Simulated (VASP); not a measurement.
# HfS2 with PBEsol: from relaxation to properties, part 4 of 7

How well does PBEsol reproduce what experiment finds for HfS2? The cell is relaxed first, and properties follow on it. The start is a computed cell from the Materials Project.

VASP 6.6.1; PBEsol; plane waves and PAW (Hf_pv, S).

So far, gap on the k-mesh (eV): step 2 (full relaxation (PBEsol)) 1.00; step 6 (density of states (PBEsol)) 0.964. The relaxed cell has a = 3.590, c = 5.925 Å (conventional setting).

**7. Zone-centre phonons (PBEsol)**

Zone-centre modes test whether the atoms sit at a minimum within this cell. IBRION = 8 takes the force constants from linear response, which needs tightly converged orbitals.

INCAR reads:

```
SYSTEM = HfS2
PREC = Accurate
ENCUT = 400
EDIFF = 1E-08
NELM = 100
ISMEAR = 0
SIGMA = 0.05
LREAL = .FALSE.
ALGO = Normal
GGA = PS
NBANDS = 17
LASPH = .TRUE.
LORBIT = 11
LWAVE = .FALSE.
LCHARG = .FALSE.
KPAR = 2
IBRION = 8
LEPSILON = .TRUE.
ISIF = 2
```

POSCAR reads:

```
HfS2
1.0
    3.5899628157      0.0000000000      0.0000000000
   -1.7949814079      3.1089989970      0.0000000000
    0.0000000000      0.0000000000      5.9246702216
Hf S
1 2
Direct
    0.0000000000      0.0000000000      0.0000000000
    0.6666666700      0.3333333300      0.7559749979
    0.3333333300      0.6666666700      0.2440250021
```

KPOINTS reads:

```
Automatic mesh
0
Gamma
14 14 8
0 0 0
```

The projector-augmented-wave data sets are Hf_pv and S (PBE family, release 64).

Started as:

```sh
mpirun -np 2 vasp_std
```

The log of the run:

```text
[... set-up lines as in an earlier step ...]
 entering main loop
       N       E                     dE             d eps       ncg     rms          rms(c)
DAV:   1     0.764544058810E+02    0.76454E+02   -0.95665E+03  5752   0.938E+02
DAV:   2    -0.213306169095E+02   -0.97785E+02   -0.95510E+02  7590   0.218E+02
DAV:   3    -0.256337782538E+02   -0.43032E+01   -0.42922E+01  7698   0.414E+01
DAV:   4    -0.256834216299E+02   -0.49643E-01   -0.49621E-01  8023   0.520E+00
DAV:   5    -0.256844571533E+02   -0.10355E-02   -0.10354E-02  8043   0.680E-01    0.524E+01
DAV:   6    -0.241846043068E+02    0.14999E+01   -0.40800E+00  6692   0.985E+00    0.379E+01
DAV:   7    -0.241291465421E+02    0.55458E-01   -0.16340E+00  7746   0.739E+00    0.319E+00
DAV:   8    -0.240681447729E+02    0.61002E-01   -0.26839E-01  6943   0.301E+00    0.192E+00
DAV:   9    -0.240651475416E+02    0.29972E-02   -0.29581E-02  7619   0.102E+00    0.694E-01
DAV:  10    -0.240652488467E+02   -0.10131E-03   -0.27474E-03  7019   0.285E-01    0.315E-01
DAV:  11    -0.240652963435E+02   -0.47497E-04   -0.20268E-04  7805   0.907E-02    0.267E-01
DAV:  12    -0.240652757979E+02    0.20546E-04   -0.71551E-05  6774   0.464E-02    0.248E-02
DAV:  13    -0.240652776900E+02   -0.18920E-05   -0.61193E-06  7701   0.150E-02    0.629E-03
DAV:  14    -0.240652778146E+02   -0.12465E-06   -0.30727E-07  7630   0.327E-03    0.443E-03
DAV:  15    -0.240652778359E+02   -0.21266E-07   -0.94815E-08  7666   0.182E-03    0.155E-03
DAV:  16    -0.240652778609E+02   -0.25039E-07   -0.14507E-08  5706   0.697E-04    0.950E-04
DAV:  17    -0.240652778561E+02    0.47917E-08   -0.74726E-10  3690   0.186E-04
   1 F= -.24065278E+02 E0= -.24065278E+02  d E =-.303603E-11
 Linear response reoptimize wavefunctions to high precision
DAV:   1    -0.240652778526E+02    0.34765E-08   -0.37302E-10  5678   0.109E-04
DAV:   2    -0.240652778526E+02    0.17280E-10   -0.32910E-11  3360   0.394E-05
 Linear response G [H, r] |phi>, progress :
  Direction:   1
       N       E                     dE             d eps       ncg     rms
RMM:   1    -0.747354960260E+02   -0.74735E+02    0.13032E+03  7056   0.222E+02
RMM:   2    -0.885025941181E+02   -0.13767E+02   -0.64209E+01 11384   0.376E+01
RMM:   3    -0.886867967695E+02   -0.18420E+00   -0.44013E+00 11898   0.981E+00
RMM:   4    -0.886624711345E+02    0.24326E-01   -0.29958E-01 12297   0.257E+00
RMM:   5    -0.886622540301E+02    0.21710E-03   -0.40475E-02 13117   0.736E-01
RMM:   6    -0.886622383239E+02    0.15706E-04   -0.36706E-03 12643   0.202E-01
RMM:   7    -0.886622617248E+02   -0.23401E-04   -0.51841E-04 12993   0.633E-02
RMM:   8    -0.886622647176E+02   -0.29928E-05    0.12644E-05 13016   0.226E-02
RMM:   9    -0.886622636515E+02    0.10662E-05    0.50065E-05 12850   0.116E-02
RMM:  10    -0.886622635660E+02    0.85500E-07   -0.89274E-05 12388   0.860E-03
RMM:  11    -0.886622635827E+02   -0.16723E-07   -0.35549E-05 12168   0.779E-03
RMM:  12    -0.886622635196E+02    0.63112E-07   -0.10761E-04 11872   0.755E-03
RMM:  13    -0.886622638866E+02   -0.36706E-06   -0.23382E-04 11529   0.752E-03
RMM:  14    -0.886622633847E+02    0.50197E-06   -0.18001E-04 11131   0.751E-03
 Linear response G [H, r] |phi>, progress :
  Direction:   2
       N       E                     dE             d eps       ncg     rms
RMM:   1    -0.758709468899E+02   -0.75871E+02    0.11967E+03  7154   0.217E+02
RMM:   2    -0.889772193841E+02   -0.13106E+02   -0.58892E+01 11423   0.367E+01
RMM:   3    -0.891215040550E+02   -0.14428E+00   -0.40097E+00 12010   0.947E+00
RMM:   4    -0.891081088392E+02    0.13395E-01   -0.28186E-01 12254   0.252E+00
RMM:   5    -0.891086567116E+02   -0.54787E-03   -0.40878E-02 13139   0.743E-01
RMM:   6    -0.891088166513E+02   -0.15994E-03   -0.38973E-03 12542   0.205E-01
RMM:   7    -0.891088462203E+02   -0.29569E-04   -0.35921E-04 12925   0.609E-02
RMM:   8    -0.891088441397E+02    0.20806E-05   -0.17948E-04 12845   0.207E-02
RMM:   9    -0.891088425391E+02    0.16006E-05   -0.10017E-04 12818   0.105E-02
RMM:  10    -0.891088416912E+02    0.84789E-06   -0.27418E-05 12300   0.754E-03
RMM:  11    -0.891088422365E+02   -0.54523E-06   -0.98655E-05 12205   0.677E-03
RMM:  12    -0.891088420584E+02    0.17802E-06   -0.19681E-04 11821   0.656E-03
RMM:  13    -0.891088418812E+02    0.17724E-06    0.50636E-06 11472   0.651E-03
RMM:  14    -0.891088421215E+02   -0.24028E-06   -0.25474E-04 11138   0.649E-03
 Linear response G [H, r] |phi>, progress :
  Direction:   3
       N       E                     dE             d eps       ncg     rms
RMM:   1    -0.734807362532E+02   -0.73481E+02    0.12162E+03  7454   0.214E+02
RMM:   2    -0.887386796896E+02   -0.15258E+02   -0.53242E+01 11439   0.358E+01
RMM:   3    -0.889665960704E+02   -0.22792E+00   -0.43648E+00 11756   0.974E+00
RMM:   4    -0.889551019273E+02    0.11494E-01   -0.28009E-01 12291   0.254E+00
RMM:   5    -0.889558776581E+02   -0.77573E-03   -0.38312E-02 13013   0.739E-01
RMM:   6    -0.889559705512E+02   -0.92893E-04   -0.31459E-03 12390   0.197E-01
RMM:   7    -0.889559963703E+02   -0.25819E-04   -0.35611E-04 12850   0.597E-02
RMM:   8    -0.889559946447E+02    0.17256E-05    0.78153E-05 12647   0.212E-02
RMM:   9    -0.889559963079E+02   -0.16632E-05   -0.18103E-04 12756   0.114E-02
RMM:  10    -0.889559961242E+02    0.18375E-06   -0.53925E-05 12169   0.875E-03
RMM:  11    -0.889559962591E+02   -0.13495E-06   -0.12576E-04 11872   0.813E-03
RMM:  12    -0.889559961886E+02    0.70534E-07    0.31456E-06 11505   0.794E-03
RMM:  13    -0.889559961210E+02    0.67560E-07   -0.29038E-05 11169   0.791E-03
RMM:  14    -0.889559963233E+02   -0.20228E-06   -0.80973E-05 10897   0.789E-03
 Linear response to external field (no local field effect), progress :
  Direction:   1
       N       E                     dE             d eps       ncg     rms          rms(c)
RMM:   2    -0.190936813164E+01   -0.12937E+00   -0.55752E-02  9910   0.966E-01
RMM:   3    -0.191096314476E+01   -0.15950E-02   -0.33159E-03  9782   0.144E-01
RMM:   4    -0.191106774577E+01   -0.10460E-03   -0.25276E-04 10564   0.342E-02
RMM:   5    -0.191107329864E+01   -0.55529E-05   -0.22976E-05 10624   0.838E-03
RMM:   6    -0.191107388276E+01   -0.58412E-06   -0.40933E-06 10695   0.255E-03
RMM:   7    -0.191107390353E+01   -0.20769E-07   -0.16815E-06  9495   0.108E-03
RMM:   8    -0.191107390741E+01   -0.38791E-08   -0.23865E-06  8547   0.704E-04
RMM:   9    -0.191107391386E+01   -0.64475E-08   -0.31188E-06  8007   0.610E-04
RMM:  10    -0.191107391697E+01   -0.31153E-08   -0.20223E-06  7774   0.591E-04
RMM:  11    -0.191107392119E+01   -0.42162E-08   -0.35195E-06  7399   0.584E-04
[...]
RMM:   7    -0.858558875535E+00   -0.50812E-02   -0.41953E-04  9694   0.118E-01    0.337E-02
RMM:   8    -0.858587096757E+00   -0.28221E-04   -0.19120E-05 10415   0.290E-02    0.170E-02
RMM:   9    -0.858788970602E+00   -0.20187E-03   -0.89311E-06 10280   0.198E-02    0.681E-03
RMM:  10    -0.858778954801E+00    0.10016E-04    0.26722E-06 10536   0.479E-03    0.357E-03
RMM:  11    -0.858804005607E+00   -0.25051E-04    0.35384E-06 10915   0.179E-03    0.245E-03
RMM:  12    -0.858799624351E+00    0.43813E-05    0.20086E-06 11022   0.112E-03    0.800E-04
RMM:  13    -0.858797509540E+00    0.21148E-05    0.63543E-06 11100   0.769E-04    0.280E-04
RMM:  14    -0.858797036751E+00    0.47279E-06    0.40286E-06  9783   0.493E-04    0.109E-04
RMM:  15    -0.858796536179E+00    0.50057E-06    0.21534E-06  8590   0.441E-04    0.400E-05
RMM:  16    -0.858796645127E+00   -0.10895E-06    0.21194E-06  6371   0.414E-04    0.129E-05
RMM:  17    -0.858796600425E+00    0.44701E-07    0.21366E-06  6308   0.415E-04    0.373E-06
 change of polarisation eV/A/(eV/A) component  3 :    -0.022    -0.283     1.591
 dielectric tensor                  component  3 :    -0.061    -0.774     5.353
 Linear response DOF=           4
 Linear response progress:
  Degree of freedom:   1/  4
       N       E                     dE             d eps       ncg     rms          rms(c)
RMM:   1    -0.221480046956E+00   -0.22148E+00    0.37701E+00 16147   0.120E+01
RMM:   2    -0.223175725065E+00   -0.16957E-02   -0.37033E-02 22445   0.127E+00    0.514E-01
RMM:   3    -0.222549488482E+00    0.62624E-03   -0.15946E-03 29672   0.202E-01    0.223E-01
RMM:   4    -0.222090520008E+00    0.45897E-03   -0.15490E-04 30759   0.729E-02    0.140E-01
RMM:   5    -0.221669811854E+00    0.42071E-03   -0.41051E-05 30681   0.424E-02    0.129E-02
RMM:   6    -0.221639899743E+00    0.29912E-04   -0.47449E-06 31717   0.103E-02    0.443E-03
RMM:   7    -0.221648038148E+00   -0.81384E-05   -0.52749E-07 31641   0.437E-03    0.467E-03
RMM:   8    -0.221643863771E+00    0.41744E-05    0.80179E-07 32886   0.155E-03    0.114E-03
RMM:   9    -0.221643641922E+00    0.22185E-06    0.52745E-07 35165   0.620E-04    0.120E-04
RMM:  10    -0.221643616681E+00    0.25241E-07    0.27728E-07 34685   0.321E-04    0.488E-05
RMM:  11    -0.221643636170E+00   -0.19489E-07    0.14395E-07 35287   0.230E-04    0.127E-05
RMM:  12    -0.221643580625E+00    0.55545E-07    0.89461E-08 35343   0.189E-04    0.111E-05
RMM:  13    -0.221643556422E+00    0.24203E-07    0.43913E-08 35795   0.171E-04    0.460E-06
RMM:  14    -0.221643549667E+00    0.67547E-08    0.27961E-09 34087   0.161E-04    0.157E-06
 first order change of Fermi-energy   0.87522E-02
 force on displaced ion       1 direction 1 :  -4.066   0.000   0.000
 Born effective charge ion    1 direction 1 :   6.797   0.000   0.000
 Linear response progress:
  Degree of freedom:   2/  4
       N       E                     dE             d eps       ncg     rms          rms(c)
RMM:   1    -0.252287014124E+00   -0.25229E+00    0.37624E+00  6422   0.119E+01
RMM:   2    -0.255219518478E+00   -0.29325E-02   -0.38880E-02  8864   0.129E+00    0.481E-01
RMM:   3    -0.254111957868E+00    0.11076E-02   -0.20318E-03 11137   0.232E-01    0.229E-01
RMM:   4    -0.253511020071E+00    0.60094E-03   -0.21733E-04 11908   0.801E-02    0.154E-01
RMM:   5    -0.252997906386E+00    0.51311E-03   -0.13666E-04 11818   0.661E-02    0.192E-02
RMM:   6    -0.253001446116E+00   -0.35397E-05   -0.13552E-05 12218   0.165E-02    0.115E-02
RMM:   7    -0.253045318109E+00   -0.43872E-04   -0.28944E-06 11713   0.975E-03    0.569E-03
RMM:   8    -0.253035141067E+00    0.10177E-04    0.11290E-07 11822   0.400E-03    0.411E-03
RMM:   9    -0.253036113522E+00   -0.97246E-06    0.56293E-06 13258   0.147E-03    0.131E-03
RMM:  10    -0.253037662010E+00   -0.15485E-05    0.24091E-06 12164   0.898E-04    0.147E-04
RMM:  11    -0.253037618108E+00    0.43902E-07    0.13863E-06 12894   0.415E-04    0.319E-04
RMM:  12    -0.253037338646E+00    0.27946E-06    0.10842E-06 13432   0.271E-04    0.660E-05
RMM:  13    -0.253037329749E+00    0.88964E-08    0.38213E-07 13803   0.213E-04    0.341E-05
RMM:  14    -0.253037305396E+00    0.24353E-07    0.20558E-07 13911   0.187E-04    0.167E-05
RMM:  15    -0.253037299407E+00    0.59892E-08    0.55714E-08 13923   0.177E-04    0.299E-06
 first order change of Fermi-energy  -0.62301E-01
 force on displaced ion       1 direction 3 :  -0.000   0.000 -16.282
 Born effective charge ion    1 direction 3 :  -0.000   0.000   1.866
 Linear response progress:
  Degree of freedom:   3/  4
       N       E                     dE             d eps       ncg     rms          rms(c)
RMM:   1    -0.102483898784E+00   -0.10248E+00    0.25331E-02 66398   0.193E+00
RMM:   2    -0.103449949661E+00   -0.96605E-03   -0.25305E-03 44953   0.313E-01    0.485E-01
RMM:   3    -0.103823338037E+00   -0.37339E-03   -0.38378E-04 46153   0.101E-01    0.285E-01
RMM:   4    -0.104471286275E+00   -0.64795E-03   -0.32311E-04 46055   0.892E-02    0.262E-02
RMM:   5    -0.104296966638E+00    0.17432E-03   -0.22378E-05 47748   0.241E-02    0.135E-02
RMM:   6    -0.104284890292E+00    0.12076E-04   -0.15572E-06 50638   0.612E-03    0.675E-03
RMM:   7    -0.104312986836E+00   -0.28097E-04   -0.68601E-07 47346   0.349E-03    0.179E-03
RMM:   8    -0.104300591973E+00    0.12395E-04   -0.25879E-08 45283   0.155E-03    0.676E-04
RMM:   9    -0.104302949705E+00   -0.23577E-05   -0.25176E-07 51389   0.522E-04    0.175E-04
RMM:  10    -0.104303042324E+00   -0.92618E-07    0.99500E-08 54417   0.250E-04    0.440E-05
RMM:  11    -0.104303113491E+00   -0.71167E-07   -0.65119E-08 54814   0.197E-04    0.180E-05
RMM:  12    -0.104303066133E+00    0.47357E-07   -0.21400E-08 55472   0.173E-04    0.128E-05
RMM:  13    -0.104303117416E+00   -0.51283E-07   -0.80059E-08 57755   0.166E-04    0.104E-05
RMM:  14    -0.104303120346E+00   -0.29295E-08   -0.21722E-08 57745   0.164E-04    0.879E-06
 first order change of Fermi-energy   0.71726E-02
 force on displaced ion       2 direction 1 :  -4.964  -0.000  -0.000
 Born effective charge ion    2 direction 1 :  -3.401  -0.000   0.000
 Linear response progress:
  Degree of freedom:   4/  4
       N       E                     dE             d eps       ncg     rms          rms(c)
RMM:   1    -0.125298359107E+00   -0.12530E+00    0.27487E-02 13936   0.191E+00
RMM:   2    -0.124613170990E+00    0.68519E-03   -0.26618E-03  9470   0.316E-01    0.602E-01
RMM:   3    -0.124759976279E+00   -0.14681E-03   -0.53975E-04  9710   0.992E-02    0.324E-01
RMM:   4    -0.125012643922E+00   -0.25267E-03   -0.13427E-04 10185   0.485E-02    0.720E-02
RMM:   5    -0.125015330985E+00   -0.26871E-05   -0.76052E-06 10329   0.156E-02    0.131E-02
RMM:   6    -0.124989501677E+00    0.25829E-04   -0.20108E-06 10009   0.504E-03    0.697E-03
RMM:   7    -0.124985467536E+00    0.40341E-05   -0.67394E-07 10641   0.229E-03    0.152E-03
RMM:   8    -0.124993027579E+00   -0.75600E-05   -0.57130E-08 10152   0.999E-04    0.479E-04
RMM:   9    -0.124993054660E+00   -0.27081E-07    0.55130E-08 11183   0.392E-04    0.268E-04
RMM:  10    -0.124992326310E+00    0.72835E-06    0.99630E-08 10756   0.297E-04    0.828E-05
RMM:  11    -0.124992539353E+00   -0.21304E-06   -0.19942E-07 11116   0.218E-04    0.407E-05
RMM:  12    -0.124992606016E+00   -0.66663E-07    0.77960E-09 11880   0.198E-04    0.724E-06
RMM:  13    -0.124992569088E+00    0.36929E-07   -0.36857E-08 11965   0.190E-04    0.756E-06
RMM:  14    -0.124992581579E+00   -0.12491E-07   -0.14769E-07 11628   0.188E-04    0.179E-06
RMM:  15    -0.124992577784E+00    0.37947E-08   -0.12167E-07 10916   0.187E-04    0.445E-07
RMM:  16    -0.124992576996E+00    0.78794E-09   -0.14364E-07 10042   0.187E-04    0.174E-07
RMM:  17    -0.124992577349E+00   -0.35310E-09   -0.12508E-07  9962   0.187E-04    0.785E-08
 first order change of Fermi-energy  -0.10951E+02
 force on displaced ion       2 direction 3 :  -0.000   0.000 -10.308
 Born effective charge ion    2 direction 3 :   0.000  -0.000  -0.933
 Born effective charges drift removed
 Linear response finished
```

The job ended after 24 min (2 MPI ranks of Intel Xeon Platinum 8375C at 2.90GHz (Ice Lake), shared host; peak memory 2.5 GiB).

[end of part 4 of 7]

[Lines on the potential files, build, host, timing and source positions are cut from VASP's logs without a mark.]

[Logs are printed without paths, hosts, clocks, repeated set-up lines and the standing remarks that a program may print on its own settings, such as how far it seeks lower states.]

[Hosts, paths, dates, database ids (printed as entryN), source tags and the programs' standing remarks are cut or masked in the printed files.]

[A measured line is paired with the nearest computed mode of its activity, which favours agreement.]

[In band tables of VASP the shares of atoms and orbitals are scaled to a sum of 1 inside the atoms' spheres.]
